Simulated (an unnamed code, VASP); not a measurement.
# AlP in two plane-wave programs, part 2 of 2

One calculation is typed for both programs; each brings its own data sets. How far apart do they land? The cell is taken from a series of runs on this material, whose earlier steps may have relaxed, scaled, displaced or heated it; both programs get it as it stands.

VASP 6.6.1 and the unnamed code.

So far: Starting point; VASP: zone-centre phonons, PBE, pair 1.

### Step 3. The unnamed code: zone-centre phonons, PBE, pair 1

Level of this step: the unnamed code beside VASP: Kohn-Sham DFT, plane waves, PBE (unnamed code).

The unnamed code runs on its PAW soft_1 files.

The same cell, functional and mesh now go to the unnamed code, which takes its cutoff from its data sets.

File input.yaml:

```yaml
crystal:
  lattice:
    - [0.0, 2.7721595288, 2.6985069666]
    - [2.7721595288, 0.0, 2.6985069666]
    - [2.7721595288, 2.7721595288, 0.0]
  atoms:
    - { symbol: Al, position: [0.0, 0.0, 0.0] }
    - { symbol: P, position: [0.75, 0.75, 0.75] }
kpoints:
  mp_grid: { grid: [12, 12, 12] }
hamiltonian:
  xc: pbe
  pseudopotentials: { kind: paw, paw: { folder: soft_1 } }
scf:
  occupations: { method: fixed }
output:
  eigenvalues: true
phonons:
  method: dfpt
  dielectric: true
  rigid_motions: translations
```

Started as:

```
dft run input.yaml --threads 4 --pin off --max-ram 10240MiB --backend cpu --events-out ev --progress --plain --runs-dir out
```

Numbers of over 12 decimals in the logs are rounded to 6 here.

The program printed:

```text
Engine: dft, aarch64-unknown-linux-gnu
Pseudopotentials: kind: paw
Pseudopotential: Al, paw, valence charge 3, recommended cutoff 420 eV (normal), soft_1/Al.paw
Pseudopotential: P, paw, valence charge 5, recommended cutoff 420 eV (normal), soft_1/P.paw
Functional definition: PBE
  parameter kappa = 0.804
  parameter beta = 0.066725
  exchange = pbe_x(kappa = kappa, mu = beta*pi^2/3)
  correlation = pbe_c(beta = beta)
Crystal: 2 atoms, lattice volume = 41.475 Å³
Basis set: ecut = 420 eV, 845 PW (Γ), exchange–correlation on 54×54×54 points (8 copies of the dense FFT grid, shifted against one another)
Bands: 8, of which v1, the nominal top of the filled ones, is band 4 counted from 1 (3 counted from 0)
Symmetry: 8 space group operations
k-points: 868 of 1728 (irreducible under 1 space group operation, time reversal used)
Non-local potential: Al, projectors of the file, l = 0: 2, l = 1: 2, l = 2: 1
Non-local potential: P, projectors of the file, l = 0: 2, l = 1: 2, l = 2: 1
PAW form: soft (Blöchl's): semilocal exchange-correlation on the pseudo side does not see the compensation charge
PAW one-centre angular grid: Al, 110 points (default); XC on 64 Gauss nodes
PAW one-centre angular grid: P, 110 points (default); XC on 64 Gauss nodes
Initial density: superposition of atomic densities (chi_scale 0.1, normalization cell, long waves kept (reshape's long-wave potential 0.00 eV rms))
Initial wavefunctions: pseudopotential atomic-orbital guess
Functional: x = pbe(κ = 0.804, μ = 0.219515), c = pbe(β = 0.066725)
SCF iter   1: F=—  HF=-1294.709502 eV  |F-HF|=—  |Δ(HF+E_count)|=         —  Δρ=4.38e-2  dr2=1.04e0  ethr=3.10e-3  ⟨swp⟩=5.3  Hψ=51239  notcnv=0  defer=1684
preconditioner: auto → none  [insulator: Δε(μ)=2.018 eV  Ē_g=10.124 eV  n_scr=8 (ndim 8)  ℏωp=16.3 eV  f_vac=0.000  ε∞_Penn≈3.6]
SCF iter   2: F=—  HF=-1294.456586 eV  |F-HF|=—  |Δ(HF+E_count)|=   2.53e-1  Δρ=1.86e-2  dr2=1.02e-1  ethr=3.10e-3  ⟨swp⟩=3.4  Hψ=19759  notcnv=0  defer=1671
SCF iter   3: F=—  HF=-1294.442687 eV  |F-HF|=—  |Δ(HF+E_count)|=   1.39e-2  Δρ=6.37e-3  dr2=1.36e-2  ethr=1.27e-3  ⟨swp⟩=1.9  Hψ=8126  notcnv=0  defer=1704
SCF iter   4: F=—  HF=-1294.441461 eV  |F-HF|=—  |Δ(HF+E_count)|=   1.23e-3  Δρ=4.77e-4  dr2=8.38e-5  ethr=1.70e-4  ⟨swp⟩=3.0  Hψ=10749  notcnv=0  defer=1732
SCF iter   5: F=—  HF=-1294.441505 eV  |F-HF|=—  |Δ(HF+E_count)|=   4.46e-5  Δρ=6.96e-5  dr2=1.48e-6  ethr=1.05e-6  ⟨swp⟩=2.1  Hψ=11994  notcnv=0  defer=1729
SCF iter   6: F=—  HF=-1294.441506 eV  |F-HF|=—  |Δ(HF+E_count)|=   1.13e-6  Δρ=1.27e-5  dr2=5.73e-8  ethr=1.85e-8  ⟨swp⟩=2.2  Hψ=10125  notcnv=0  defer=1207
SCF iter   7: F=—  HF=-1294.441506 eV  |F-HF|=—  |Δ(HF+E_count)|=   1.16e-8  Δρ=1.02e-6  dr2=6.41e-10  ethr=7.16e-10  ⟨swp⟩=2.4  Hψ=10129  notcnv=0  defer=1211
SCF iter   8: F=-1294.441506 eV  HF=-1294.441506 eV  |F-HF|=0.00e0  |Δ(HF+E_count)|=  7.39e-11  Δρ=1.51e-7  dr2=6.26e-12  ethr=1.25e-12  ⟨swp⟩=10.5  Hψ=59465  notcnv=0
SCF 1 converged in 8 iterations: F = -1294.441506 eV  dr2 = 6.26e-12
  greatest PAW one-centre occupation: 0.773 electrons in one spin orbital (limit 2), on the P atom at site 1 (counted from 0), in its partial waves of l = 0
NSCF: frozen V_eff on 3 k-points
DFPT response loops at Γ: preconditioner auto → none (the input reference at scf.mixing.eps_inf says where Resta's filter doesn't serve); β = 0.50; Broyden in place of MSR1
── the response to a field inside a basis, on 12×12×12 k-points: an SCF that follows is theirs, and a resumed run solves both again ──
Bands: 5, of which v1, the nominal top of the filled ones, is band 4 counted from 1 (3 counted from 0)
k-points: 468 of 1728 (irreducible under 2 space group operations, time reversal used)
Initial density: handed on by an earlier stage of this run
Initial wavefunctions: pseudopotential atomic-orbital guess (no wavefunctions were taken with the density)
Eigensolver: Dense (468 Hₖ)
SCF iter   1: F=—  HF=-1294.441084 eV  |F-HF|=—  |Δ(HF+E_count)|=         —  Δρ=2.12e-5  dr2=3.04e-8  ethr=1.00e-1
preconditioner: auto → none  [insulator: Δε(μ)=1.563 eV  Ē_g=7.751 eV  n_scr=8 (ndim 8)  ℏωp=16.3 eV  f_vac=0.000  ε∞_Penn≈5.4]
SCF iter   2: F=-1294.441085 eV  HF=-1294.441084 eV  |F-HF|=9.64e-8  |Δ(HF+E_count)|=   2.82e-7  Δρ=1.07e-5  dr2=8.01e-9  ethr=3.80e-10
SCF 1 converged in 2 iterations: F = -1294.441085 eV  dr2 = 8.01e-9
DFPT response loops at Γ: mixed as the last ones told, above
SCF converged after 8 iterations
Free energy (F): -1294.441506 eV
Harris-Foulkes:  -1294.441506 eV  (|F-HF|=0.00e0)
Internal energy: -1294.441506 eV  (E = F + TS)
E sigma→0 (E₀):  -1294.441506 eV
Fermi energy:    4.932857 eV
--- Per-component energies (eV) ---
  E_band       = 3.664676
  E_kinetic    = 91.605150
  E_local      = -79.741348  (includes V_loc(G=0)·N_el)
  E_nonlocal   = 42.471580
  E_hartree    = 25.414581
  E_xc         = -110.697777
  E_vxc        = -90.266418  (∫ρ·V_xc dr)
  E_paw        = -1027.690045  (= ΣΔE_a)
  E_vpaw       = -11.233444  (= ΣTr[D̂ρ^β])
  E_aug_tail   = -0.000002  (compensation charges beyond the density's cutoff)
  E_ewald      = -235.803646
  E_smearing   = -0.000000  (= −TS)
  E_closure    = 0.000000  (closes the sum)
  Σ components = -1294.441506   (vs F -1294.441506, Δ=0.00e0)
--- Band table (eV; the first three rows and the last of 868) ---
  k-point 0: bands = ["-6.5380", "4.8116", "4.8116", "4.9329", "7.9920", "9.3692", "9.4033", "9.4033"]
  k-point 1: bands = ["-6.4626", "4.2190", "4.7371", "4.8334", "8.3538", "9.4758", "9.5366", "9.5632"]
  k-point 2: bands = ["-6.2418", "2.9969", "4.5543", "4.6757", "8.3851", "9.8068", "9.8183", "10.4180"]
  k-point 867: bands = ["-4.9070", "-0.5857", "3.9973", "4.2064", "7.5795", "9.5475", "9.8011", "13.0779"]
--- Phonons (Γ-DFPT): 4 representative perturbations + reference, on 868 of 1728 k-points (Σ response iterations 12) ---
  k mesh reduced under 1 symmetry operation, with k and −k counted as one. Each operation leaves every solved perturbation unchanged. A smaller set is not considered because the run solves the response to a homogeneous field
  ASR residual: 3.888e-5 → 0.000e0 eV/Å²; symmetrization residual: 9.617e-7 eV/Å²
  ASR residual per site (eV/Å²): 1.41e-5 3.89e-5
  Γ frequencies (cm⁻¹): 0.00 0.00 0.00 427.03 430.73 430.73
  ε∞ (high-frequency dielectric tensor):
        8.167030    -0.000000    -0.000000
       -0.000000     8.167030     0.000000
       -0.000000     0.000000     8.027673
  ε⁰ (static dielectric tensor: ions relaxed, cell fixed):
       10.464889    -0.000000    -0.000000
       -0.000000    10.464889     0.000000
       -0.000000     0.000000    10.164142
  ε⁰ − ε∞ (ionic part):
        2.297859    -0.000000    -0.000000
       -0.000000     2.297859     0.000000
       -0.000000     0.000000     2.136469
  softest optical mode at Γ: 427.03 cm⁻¹; the repairs (sum rule, projections) moved no ω² at Γ by more than (0.63 cm⁻¹)²
  Born effective charges Z* (e; rows j = field, columns β = displacement):
    site 0:
         2.27633   -0.00000   -0.00000
        -0.00000    2.27633    0.00000
        -0.00000    0.00000    2.17606
    site 1:
        -2.27633    0.00000    0.00000
         0.00000   -2.27633   -0.00000
         0.00000   -0.00000   -2.17606
  Z* charge neutrality: 2.195e-4 e pre-enforcement
  solved inside a basis spanned on kpoints, on 12×12×12 k-points, its susceptibility summed on 16×16×16: ε∞ is read to err by 2.2e-2, Z* by 7.4e-3 e (field_mesh: kpoints solves on kpoints); Z* is corrected for what the basis lacks
  optical modes at Γ without the LO–TO term, one row a degenerate level:
      ω (cm⁻¹)  modes    IR ((D/Å)²/amu)
        427.03      1             7.5759
        430.73      2            16.5804
  optical modes at Γ + LO–TO along q̂ = [1.0000, 0.0000, 0.0000]:
      ω (cm⁻¹)  modes    IR ((D/Å)²/amu)
        427.03      1             7.5759
        430.73      1             8.2902
        487.57      1             8.2902
  optical modes at Γ + LO–TO along q̂ = [0.0000, 1.0000, 0.0000]:
      ω (cm⁻¹)  modes    IR ((D/Å)²/amu)
        427.03      1             7.5759
        430.73      1             8.2902
        487.57      1             8.2902
  optical modes at Γ + LO–TO along q̂ = [0.0000, 0.0000, 1.0000]:
      ω (cm⁻¹)  modes    IR ((D/Å)²/amu)
        430.73      2            16.5804
        480.50      1             7.5759
```

Run time: 45 s. Hardware: 4 threads of Arm Neoverse V2, shared host; peak memory 1.1 GiB.

### Step 4. Differences

Known differences besides the potentials themselves: fixed occupations in the unnamed code, narrow Gaussian smearing in VASP; VASP's response is taken on the typed mesh, the unnamed code refines its own for the field response alone; the cutoff is 420 eV in the unnamed code and 500 eV in VASP. Total energies have different zeros and are not compared.

Compared:

| quantity | unnamed code | VASP | difference |
| --- | --- | --- | --- |
| ε∞ xx | 8.17 | 8.20 | -0.43 % |
| ε∞ yy | 8.17 | 8.20 | -0.43 % |
| ε∞ zz | 8.03 | 8.06 | -0.45 % |
| Born charge of Al1 (mean of the diagonal) (e) | 2.24 | 2.24 | 0.00 |
| Born charge of P2 (mean of the diagonal) (e) | -2.24 | -2.24 | 0.00 |
| optical mode 1 (cm⁻¹) | 427.0 | 426.6 | +0.11 % |
| optical mode 2 to 3 (cm⁻¹) | 430.7 | 430.2 | +0.13 % |

Modes are paired by rising frequency, not by their patterns, so a pair may set unlike modes beside each other; they are those without the splitting of longitudinal modes.

### Step 5. The unnamed code: zone-centre phonons, PBE, pair 2

Second derivatives magnify differences that forces hide, and they need a tight electronic threshold. The cell compared in this pair holds 41.62 Å³, against 41.48 Å³ for the pair before.

The cell is taken from a series of runs on this material, whose earlier steps may have relaxed, scaled, displaced or heated it; both programs get it as it stands.

input.yaml, the sections that differ from step 3:

```yaml
crystal:
  lattice:
    - [0.0, 2.7627642499, 2.726042752]
    - [2.7627642499, 0.0, 2.726042752]
    - [2.7627642499, 2.7627642499, 0.0]
  atoms:
    - { symbol: Al, position: [0.0, 0.0, 0.0] }
    - { symbol: P, position: [0.75, 0.75, 0.75] }
# kpoints, hamiltonian, scf, output, phonons: as in step 3
```

The program printed:

```text
[...]
Crystal: 2 atoms, lattice volume = 41.615 Å³
Basis set: ecut = 420 eV, 853 PW (Γ), exchange–correlation on 54×54×54 points (8 copies of the dense FFT grid, shifted against one another)
Bands: 8, of which v1, the nominal top of the filled ones, is band 4 counted from 1 (3 counted from 0)
Symmetry: 8 space group operations
k-points: 868 of 1728 (irreducible under 1 space group operation, time reversal used)
[...]
optical modes at Γ + LO–TO along q̂ = [1.0000, 0.0000, 0.0000]:
      ω (cm⁻¹)  modes    IR ((D/Å)²/amu)
[...]
optical modes at Γ + LO–TO along q̂ = [0.0000, 1.0000, 0.0000]:
      ω (cm⁻¹)  modes    IR ((D/Å)²/amu)
[...]
428.69      1             8.1707
        484.99      1             8.1707
  optical modes at Γ + LO–TO along q̂ = [0.0000, 0.0000, 1.0000]:
      ω (cm⁻¹)  modes    IR ((D/Å)²/amu)
        428.69      2            16.3415
        481.53      1             7.8122
[key lines of the parts left out:]
SCF converged after 8 iterations
Free energy (F): -1294.444757 eV
Fermi energy:    4.860189 eV
```

Wall time 45 s (4 threads of Arm Neoverse V2, shared host); peak memory 1.1 GiB.

### Step 6. VASP: zone-centre phonons, PBE, pair 2

The same cell, functional and mesh now go to VASP, with its own data sets.

File INCAR:

```
SYSTEM = AlP
PREC = Accurate
ENCUT = 500
EDIFF = 1E-08
NELM = 120
ISMEAR = 0
SIGMA = 0.01
LREAL = .FALSE.
ALGO = Normal
GGA = PE
NBANDS = 10
LORBIT = 11
LWAVE = .FALSE.
LCHARG = .FALSE.
ISIF = 2
IBRION = 8
LEPSILON = .TRUE.
LASPH = .TRUE.
GGA_COMPAT = .FALSE.
EFERMI = MIDGAP
KPAR = 2
```

File POSCAR:

```
AlP
1.0
    0.0000000000      2.7627642499      2.7260427520
    2.7627642499      0.0000000000      2.7260427520
    2.7627642499      2.7627642499      0.0000000000
Al P
1 1
Direct
    0.0000000000      0.0000000000      0.0000000000
    0.7500000000      0.7500000000      0.7500000000
```

File KPOINTS:

```
Automatic mesh
0
Gamma
12 12 12
0 0 0
```

The projector-augmented-wave data sets are Al and P (PBE family, release 64).

Started as:

```
mpirun -np 2 vasp_std
```

The program printed:

```text
[... set-up lines as in an earlier step ...]
 entering main loop
       N       E                     dE             d eps       ncg     rms          rms(c)
DAV:   1     0.113460587351E+02    0.11346E+02   -0.30558E+03  3300   0.588E+02
DAV:   2    -0.989594398791E+01   -0.21242E+02   -0.20290E+02  4434   0.890E+01
DAV:   3    -0.107119886211E+02   -0.81604E+00   -0.81470E+00  4060   0.179E+01
DAV:   4    -0.107189542386E+02   -0.69656E-02   -0.69649E-02  3998   0.199E+00
[...]
DAV:  14    -0.103766379096E+02    0.41877E-07   -0.22507E-08  3832   0.872E-04    0.131E-03
DAV:  15    -0.103766378871E+02    0.22554E-07   -0.42613E-09  1930   0.343E-04    0.389E-04
DAV:  16    -0.103766378809E+02    0.62141E-08   -0.92909E-10  1712   0.169E-04
   1 F= -.10376638E+02 E0= -.10376638E+02  d E =0.000000E+00
 Linear response reoptimize wavefunctions to high precision
DAV:   1    -0.103766378808E+02    0.30411E-10   -0.11316E-10  2070   0.681E-05
 Linear response G [H, r] |phi>, progress :
  Direction:   1
       N       E                     dE             d eps       ncg     rms
[...]
RMM:  12    -0.496202246067E-01    0.79750E-09    0.17451E-08 16106   0.322E-06    0.152E-06
 first order change of Fermi-energy   0.31853E-04
 force on displaced ion       2 direction 1 :  -9.722  -0.000  -0.000
 Born effective charge ion    2 direction 1 :  -2.261   0.000   0.000
 Linear response progress:
  Degree of freedom:   4/  4
       N       E                     dE             d eps       ncg     rms          rms(c)
RMM:   1    -0.496440354598E-01   -0.49644E-01    0.44102E-02 13079   0.146E+00
RMM:   2    -0.486418656942E-01    0.10022E-02   -0.10282E-03  8665   0.214E-01    0.110E-01
RMM:   3    -0.489551807613E-01   -0.31332E-03   -0.12467E-04  8924   0.568E-02    0.597E-02
RMM:   4    -0.494747275636E-01   -0.51955E-03   -0.88262E-05  8985   0.448E-02    0.142E-02
[...]
RMM:  10    -0.494894632659E-01   -0.12493E-06   -0.31189E-09  9975   0.189E-05    0.126E-05
RMM:  11    -0.494894835933E-01   -0.20327E-07   -0.43391E-09  9651   0.925E-06    0.151E-06
RMM:  12    -0.494894832158E-01    0.37743E-09    0.89492E-09  9290   0.377E-06    0.992E-07
 first order change of Fermi-energy   0.60968E-03
 force on displaced ion       2 direction 3 :   0.000   0.000  -9.647
 Born effective charge ion    2 direction 3 :   0.000   0.000  -2.212
 Born effective charges drift removed
 Linear response finished
```

Parts of OUTCAR (step 6):

```text
  Total       -0.0194187     -0.0194187      0.1979878      0.0000000      0.0000000      0.0000000
  in kB       -0.7476197     -0.7476197      7.6225232      0.0000000      0.0000000      0.0000000
  external PRESSURE =       2.0424279 kB  Pullay stress =       0.0000000 kB

 POSITION                                       TOTAL-FORCE (eV/Angst)
 -----------------------------------------------------------------------------------
      0.00000      0.00000      0.00000        -0.000000     -0.000000     -0.000000
      4.14415      4.14415      4.08906         0.000000      0.000000      0.000000
 -----------------------------------------------------------------------------------
    total drift:                                0.000000      0.000000      0.000000

 MACROSCOPIC STATIC DIELECTRIC TENSOR (including local field effects in DFT)
 ------------------------------------------------------
           8.175080     0.000000     0.000000
          -0.000000     8.175080     0.000000
           0.000000     0.000000     8.105215
 ------------------------------------------------------

 MACROSCOPIC STATIC DIELECTRIC TENSOR IONIC CONTRIBUTION
 ------------------------------------------------------
           2.286834    -0.000000     0.000000
          -0.000000     2.286834     0.000000
           0.000000     0.000000     2.203490
 ------------------------------------------------------

[... 1 part as in an earlier step ...]

[... 1 further part left out ...]
```

### Step 7. Differences

The two programs side by side:

| quantity | unnamed code | VASP | difference |
| --- | --- | --- | --- |
| ε∞ xx | 8.14 | 8.18 | -0.43 % |
| ε∞ yy | 8.14 | 8.18 | -0.43 % |
| ε∞ zz | 8.07 | 8.11 | -0.44 % |
| Born charge of Al1 (mean of the diagonal) (e) | 2.24 | 2.24 | 0.00 |
| Born charge of P2 (mean of the diagonal) (e) | -2.24 | -2.24 | 0.00 |
| optical mode 1 (cm⁻¹) | 426.9 | 426.5 | +0.11 % |
| optical mode 2 to 3 (cm⁻¹) | 428.7 | 428.2 | +0.12 % |

Modes are paired by rising frequency, not by their patterns, so a pair may set unlike modes beside each other; they are those without the splitting of longitudinal modes.

### Step 8. Outcome

```
r.m.s. difference of the optical zone-centre modes, each program's sorted by frequency (zone-centre phonons, PBE, pair 1) : 0.54 cm⁻¹
r.m.s. difference of the optical zone-centre modes, each program's sorted by frequency (zone-centre phonons, PBE, pair 2) : 0.50 cm⁻¹
```

In words: The r.m.s. difference of the optical zone-centre modes, each program's sorted by frequency is 0.54 cm⁻¹ (zone-centre phonons, PBE, pair 1). Such differences can come from data sets, numerical settings and the points named under the comparisons, not from the functional's error against experiment.

[Lines on the potential files, build, host, timing and source positions are cut from VASP's logs without a mark.]

[Logs are printed without paths, hosts, clocks, repeated set-up lines and the standing remarks that a program may print on its own settings, such as how far it seeks lower states.]

[Hosts, paths, dates, database ids (printed as entryN), source tags and the programs' standing remarks are cut or masked in the printed files.]

[VASP runs that did not converge can be left out without a line of their own.]
